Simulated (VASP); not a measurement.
# ScCu2 (I4/mmm) in VASP: a series of runs

The runs below take ScCu2 through single point, with PBEsol.

Program: VASP 6.6.1. These are calculated values, not measurements. Logs are shortened: lines on timing, memory, paths and dates and some standing lists are left out, and cuts for length are marked.

### 1 The cell of the first run

It takes space group I4/mmm (No. 139, tetragonal). The conventional cell has a = 3.220 Å, b = 3.220 Å, c = 8.185 Å, α = 90.00°, β = 90.00°, γ = 90.00°. Within 3.5 Å of Sc (site symmetry 4/mmm) lie 10 Cu at 2.67 to 2.69 Å and 4 Sc at 3.22 Å. Within 3.4 Å of Cu (site symmetry 4mm) lie 9 Cu at 2.60 to 3.22 Å and 5 Sc at 2.67 to 2.69 Å.

### 2 Single point, PBEsol

Contents of INCAR:

```
PREC     = Accurate       # precision mode
ENCUT    = 520            # plane-wave cutoff, eV
EDIFF    = 1E-6           # SCF threshold, eV
ISMEAR   = 0              # smearing method
SIGMA    = 0.1            # smearing width, eV
LREAL    = F              # projectors in reciprocal space
LASPH    = T              # aspherical terms in the spheres
NELM     = 60             # most SCF steps
ALGO     = Normal         # electronic algorithm
ISIF     = 2              # what is computed and relaxed
LWAVE    = F              # write WAVECAR
LCHARG   = T              # write CHGCAR
GGA      = PS             # functional
LELF     = T              # ELF
LVHAR    = T            
NBANDS   = 24             # bands
```

Contents of KPOINTS:

```
regular mesh
0
Gamma
  12 12 12
```

Contents of POSCAR:

```
ScCu2
1.0
   -1.6101650765      1.6101650765      4.0923434852
    1.6101650765     -1.6101650765      4.0923434852
    1.6101650765      1.6101650765     -4.0923434852
Sc Cu
1 2
Direct
    0.0000000000      0.0000000000      0.0000000000
    0.6738450000      0.6738450000      0.0000000000
    0.3261550000      0.3261550000      0.0000000000
```

Potentials or basis: VASP PAW PBE potentials, release 64 (Sc_sv, Cu).

On the command line:

```sh
> cat potpaw_PBE.64/Sc_sv/POTCAR potpaw_PBE.64/Cu/POTCAR > POTCAR
> mpirun -np 1 vasp_std > vasp.out
```

OUTCAR:

```text
PREC = Accurate
   ENCUT = 520
   EDIFF = 1E-6
   ISMEAR = 0
   LREAL = F
   LASPH = T
   NELM = 60
   ISIF = 2
   GGA = PS

 ion  position               nearest neighbor table
   1  0.000  0.000  0.000-   2 2.67   3 2.67   2 2.69   3 2.69   2 2.69   2 2.69   2 2.69   3 2.69
                             3 2.69   3 2.69
   2  0.674  0.674  0.000-   3 2.60   3 2.60   3 2.60   3 2.60   1 2.67   1 2.69   1 2.69   1 2.69
                             1 2.69
   3  0.326  0.326  0.000-   2 2.60   2 2.60   2 2.60   2 2.60   1 2.67   1 2.69   1 2.69   1 2.69
                             1 2.69

  LATTYP: Found a body centered tetragonal cell.
 ALAT       =     3.2203301530
 C/A-ratio  =     2.5415676597

  Lattice vectors:

 A1 = (  -1.6101650765,   1.6101650765,   4.0923434852)
 A2 = (   1.6101650765,  -1.6101650765,   4.0923434852)
 A3 = (   1.6101650765,   1.6101650765,  -4.0923434852)

Analysis of symmetry for initial positions (statically):
=====================================================================
 Subroutine PRICEL returns:
 Original cell was already a primitive cell.

 Routine SETGRP: Setting up the symmetry group for a
 body centered tetragonal supercell.

 Subroutine GETGRP returns: Found 16 space group operations
 (whereof 16 operations were pure point group operations)
 out of a pool of 16 trial point group operations.

The static configuration has the point symmetry D_4h.

Analysis of symmetry for dynamics (positions and initial velocities):
=====================================================================
 Subroutine PRICEL returns:
 Original cell was already a primitive cell.

 Routine SETGRP: Setting up the symmetry group for a
 body centered tetragonal supercell.

 Subroutine GETGRP returns: Found 16 space group operations
 (whereof 16 operations were pure point group operations)
 out of a pool of 16 trial point group operations.

The dynamic configuration has the point symmetry D_4h.

 Subroutine INISYM returns: Found 16 space group operations
 (whereof 16 operations are pure point group operations),
 and found     1 'primitive' translations

----------------------------------------------------------------------------------------

                                     Primitive cell

  volume of cell :      42.4398

  direct lattice vectors                    reciprocal lattice vectors
    -1.610165076  1.610165076  4.092343485     0.000000000  0.310527167  0.122179383
     1.610165076 -1.610165076  4.092343485     0.310527167  0.000000000  0.122179383
     1.610165076  1.610165076 -4.092343485     0.310527167  0.310527167  0.000000000

  length of vectors
     4.683218802  4.683218802  4.683218802     0.333698851  0.333698851  0.439151731

  position of ions in fractional coordinates (direct lattice)
     0.000000000  0.000000000  0.000000000
     0.673845000  0.673845000  0.000000000
     0.326155000  0.326155000  0.000000000

  ion indices of the primitive-cell ions
   primitive index   ion index
                 1           1
                 2           2
                 3           3

----------------------------------------------------------------------------------------

 KPOINTS: regular mesh

Automatic generation of k-mesh.
 Grid dimensions read from file:
 generate k-points for:   12   12   12

 Generating k-lattice:

  Cartesian coordinates                     Fractional coordinates (reciprocal lattice)
     0.000000000  0.025877264  0.010181615     0.083333333  0.000000000  0.000000000
     0.025877264  0.000000000  0.010181615     0.000000000  0.083333333  0.000000000
     0.025877264  0.025877264  0.000000000     0.000000000  0.000000000  0.083333333

  Length of vectors
     0.027808238  0.027808238  0.036595978

  Shift w.r.t. Gamma in fractional coordinates (k-lattice)
     0.000000000  0.000000000  0.000000000

 Subroutine IBZKPT returns following result:
 ===========================================

 Found    163 irreducible k-points:

 Following reciprocal coordinates:
            Coordinates               Weight
  0.000000  0.000000  0.000000      1.000000
  0.083333  0.000000 -0.000000      8.000000
  0.166667  0.000000  0.000000      8.000000
  0.250000  0.000000 -0.000000      8.000000
  0.333333  0.000000 -0.000000      8.000000
  0.416667  0.000000  0.000000      8.000000
[... 16 lines left out ...]
  0.500000  0.166667  0.000000     16.000000
 -0.416667  0.166667  0.000000     16.000000
 [... further k-points ...]
   k-points           NKPTS =    163   k-points in BZ     NKDIM =    163   number of bands    NBANDS=     24
   number of dos      NEDOS =    301   number of ions     NIONS =      3
   total plane-waves  NPLWV =  46656
   dimension x,y,z NGX =    36 NGY =   36 NGZ =   36
   dimension x,y,z NGXF=    72 NGYF=   72 NGZF=   72
   ions per type =               1   2
   NGX,Y,Z   is equivalent  to a cutoff of  12.78, 12.78, 12.78 a.u.
   NGXF,Y,Z  is equivalent  to a cutoff of  25.56, 25.56, 25.56 a.u.
 SYSTEM =  unknown system
   PREC   = accura    normal or accurate (medium, high low for compatibility)
   ISTART =      0    job   : 0-new  1-cont  2-samecut
   ICHARG =      2    charge: 1-file 2-atom 10-const
   ISPIN  =      1    spin polarized calculation?
   LNONCOLLINEAR =      F non collinear calculations
   LSORBIT =      F    spin-orbit coupling
   LASPH  =      T    aspherical Exc in radial PAW
   ENCUT  =  520.0 eV  38.22 Ry    6.18 a.u.   8.71  8.71  8.71*2*pi/ulx,y,z
   NELM   =     60;   NELMIN=  2; NELMDL= -5     # of ELM steps
   EDIFF  = 0.1E-05   stopping-criterion for ELM
   LREAL  =      F    real-space projection
   EDIFFG = 0.1E-04   stopping-criterion for IOM
   NSW    =      0    number of steps for IOM
   IBRION =     -1    ionic relax: 0-MD 1-quasi-New 2-CG
   NFREE  =      0    steps in history (QN), initial steepest desc. (CG)
   ISIF   =      2    stress and relaxation
   ISYM   =      2    0-nonsym 1-usesym 2-fastsym
   POTIM  = 0.5000    time-step for ionic-motion
   TEBEG  =    0.0;   TEEND  =   0.0 temperature during run
   PSTRESS=    0.0 pullay stress
   NELECT =      33.0000    total number of electrons
   NUPDOWN=      -1.0000    fix difference up-down
   EMIN   =  10.00;   EMAX   =-10.00  energy-range for DOS
   EFERMI =   0.00;   METHOD = LEGACY
   ISMEAR =     0;   SIGMA  =   0.10  broadening in eV -4-tet -1-fermi 0-gaus
   EFERMI_NEDOS =   21; number of points for ismear=-14 and -15
   IALGO  =     38    algorithm
   IMIX   =      4    mixing-type and parameters
     AMIX     =   0.40;   BMIX     =  1.00
     AMIX_MAG =   1.60;   BMIX_MAG =  1.00
  volume/ion in A,a.u.               =      14.15        95.47
  Fermi-wavevector in a.u.,A,eV,Ry     =   1.505411  2.844815 30.834385  2.266263
  Thomas-Fermi vector in A             =   2.616264
   LORBIT       =      0    0 simple, 1 ext, 2 COOP (PROOUT), +10 PAW based schemes
   GGA     = PS    functional components
   LHFCALC =     F    Hartree Fock is set to
   AEXX    =    0.0000 exact exchange contribution
   IVDW    =     0    specifies the selected vdW correction
   LEPSILON=     F    determine dielectric tensor
   LRPA    =     F    only Hartree local field effects (RPA)
 non-spin polarized calculation
 Gauss-broadening in eV      SIGMA  =   0.10
  energy-cutoff  :      520.00
  volume of cell :       42.44
 maximum number of plane-waves:      1160
   NGX = 17   NGY = 17   NGZ = 17

 number of electron      33.0000005 magnetization

 Free energy of the ion-electron system (eV)
  ---------------------------------------------------
  ext. energy  EPLUGINS =         0.00000000
  ---------------------------------------------------
  free energy    TOTEN  =       -15.95319458 eV

  energy without entropy =      -15.94681843  energy(sigma->0) =      -15.95000650

 E-fermi :   6.5907     XC(G=0): -12.1525

 val. band max:        6.5784862597   @ k =  -0.1667   0.2500   0.0833
 cond. band min:       6.6003045667   @ k =   0.4167   0.0833   0.0833
 fundamental gap:      0.0218183069
 Fermi energy:         6.5907259573

 k-point     1 :       0.0000    0.0000    0.0000
  band No.  band energies     occupation
      1     -42.3446      2.00000
      2     -21.1374      2.00000
      3     -20.9816      2.00000
      4     -20.9816      2.00000
      5      -1.4809      2.00000
      6       2.4799      2.00000
[... 16 lines left out ...]
     23      16.7342      0.00000
     24      16.7342      0.00000

 k-point     2 :       0.0833    0.0000   -0.0000
  band No.  band energies     occupation
      1     -42.3428      2.00000
      2     -21.1356      2.00000
      3     -21.0003      2.00000
      4     -20.9799      2.00000
      5      -1.3491      2.00000
      6       2.4773      2.00000
[... 16 lines left out ...]
     23      15.3399      0.00000
     24      16.5029      0.00000

 k-point     3 :       0.1667    0.0000    0.0000
  band No.  band energies     occupation
      1     -42.3380      2.00000
      2     -21.1310      2.00000
      3     -21.0512      2.00000
      4     -20.9754      2.00000
      5      -0.9629      2.00000
      6       2.4445      2.00000
[... 16 lines left out ...]
     23      14.2042      0.00000
     24      16.0023      0.00000

 k-point     4 :       0.2500    0.0000   -0.0000
  band No.  band energies     occupation
      1     -42.3313      2.00000
      2     -21.1260      2.00000
      3     -21.1187      2.00000
      4     -20.9693      2.00000
      5      -0.3519      2.00000
      6       2.3359      2.00000
[... 16 lines left out ...]
     23      14.4210      0.00000
     24      15.6514      0.00000

 k-point     5 :       0.3333    0.0000   -0.0000
  band No.  band energies     occupation
      1     -42.3246      2.00000
      2     -21.1882      2.00000
      3     -21.1180      2.00000
      4     -20.9631      2.00000
      5       0.4235      2.00000
      6       2.1497      2.00000
[... 16 lines left out ...]
     23      14.5678      0.00000
     24      16.2033      0.00000

 k-point     6 :       0.4167    0.0000    0.0000
  band No.  band energies     occupation
      1     -42.3197      2.00000
      2     -21.2373      2.00000
      3     -21.1132      2.00000
      4     -20.9586      2.00000
      5       1.2299      2.00000
      6       1.9806      2.00000
[... 16 lines left out ...]
     23      14.5490      0.00000
     24      17.3288      0.00000
[... 379 lines left out ...]
 k-point    21 :       0.3333    0.1667   -0.0000
  band No.  band energies     occupation
      1     -42.3182      2.00000
      2     -21.1791      2.00000
      3     -21.1130      2.00000
      4     -21.0297      2.00000
      5       0.9922      2.00000
      6       2.2709      2.00000
[... 16 lines left out ...]
     23      14.0651      0.00000
     24      15.2305      0.00000

 k-point    22 :       0.4167    0.1667    0.0000
  band No.  band energies     occupation
      1     -42.3134      2.00000
      2     -21.2275      2.00000
      3     -21.1074      2.00000
      4     -21.0245      2.00000
      5       1.6664      2.00000
      6       2.1745      2.00000
[... 16 lines left out ...]
     23      14.4271      0.00000
     24      15.1368      0.00000

 k-point    23 :       0.5000    0.1667    0.0000
  band No.  band energies     occupation
      1     -42.3117      2.00000
      2     -21.2452      2.00000
      3     -21.1046      2.00000
      4     -21.0226      2.00000
      5       1.9319      2.00000
      6       2.0520      2.00000
[... 16 lines left out ...]
     23      14.3705      0.00000
     24      15.7069      0.00000

 k-point    24 :      -0.4167    0.1667    0.0000
  band No.  band energies     occupation
      1     -42.3135      2.00000
      2     -21.2276      2.00000
      3     -21.1054      2.00000
      4     -21.0245      2.00000
      5       1.3365      2.00000
      6       2.2143      2.00000
[... 16 lines left out ...]
     23      14.1942      0.00000
     24      15.2415      0.00000

 [... further k-points ...]

------------------------ aborting loop because EDIFF is reached ----------------------------------------

  FORCE on cell =-STRESS in cart. coord.  units (eV):
  Direction    XX          YY          ZZ          XY          YZ          ZX
  --------------------------------------------------------------------------------------
  -------------------------------------------------------------------------------------
  Total        0.9445964      0.9445964      0.9175374      0.0000000      0.0000000      0.0000000
  in kB       35.6602192     35.6602192     34.6386920      0.0000000      0.0000000      0.0000000
  external PRESSURE =      35.3197101 kB  Pullay stress =       0.0000000 kB

 VOLUME and BASIS-vectors are now :
 -----------------------------------------------------------------------------
  energy-cutoff  :      520.00
  volume of cell :       42.44
      direct lattice vectors                 reciprocal lattice vectors
    -1.610165076  1.610165076  4.092343485     0.000000000  0.310527167  0.122179383
     1.610165076 -1.610165076  4.092343485     0.310527167  0.000000000  0.122179383
     1.610165076  1.610165076 -4.092343485     0.310527167  0.310527167  0.000000000

 POSITION                                       TOTAL-FORCE (eV/Angst)
 -----------------------------------------------------------------------------------
      0.00000      0.00000      0.00000         0.000000      0.000000     -0.000000
      0.00000      0.00000      5.51521         0.000000      0.000000      0.036647
      0.00000      0.00000      2.66948        -0.000000     -0.000000     -0.036647
 -----------------------------------------------------------------------------------
    total drift:                                0.000000      0.000000     -0.000000

  FREE ENERGIE OF THE ION-ELECTRON SYSTEM (eV)
  ---------------------------------------------------
  free  energy   TOTEN  =       -15.9531945764 eV

  energy  without entropy=      -15.9468184308  energy(sigma->0) =      -15.95000650
```

Wall time 4.9 min (1 thread of Oxide Virtual Turin-like, shared host); peak memory 0.28 GiB.

Results:

- Free energy: -15.9532 eV
- Pressure: 3.5 GPa
- Largest force: 0.037 eV/Å
- Band gap on the k mesh: zero (an odd number of electrons rules out a gap without spin polarisation)

Forces on the atoms (eV/Å):
```
Sc   0.000  0.000  0.000
Cu   0.000  0.000  0.037
Cu   0.000  0.000 -0.037
```

Stress tensor (GPa, compression positive):
```
3.57 0.00 0.00
0.00 3.57 0.00
0.00 0.00 3.46
```

Caveat: the cell stands under pressure; the PAW data sets were made with another functional, which shifts forces and pressure a little.

[end of part 1 of 3]

The gap in the log of VASP goes by the Fermi energy; the results here count the filled bands.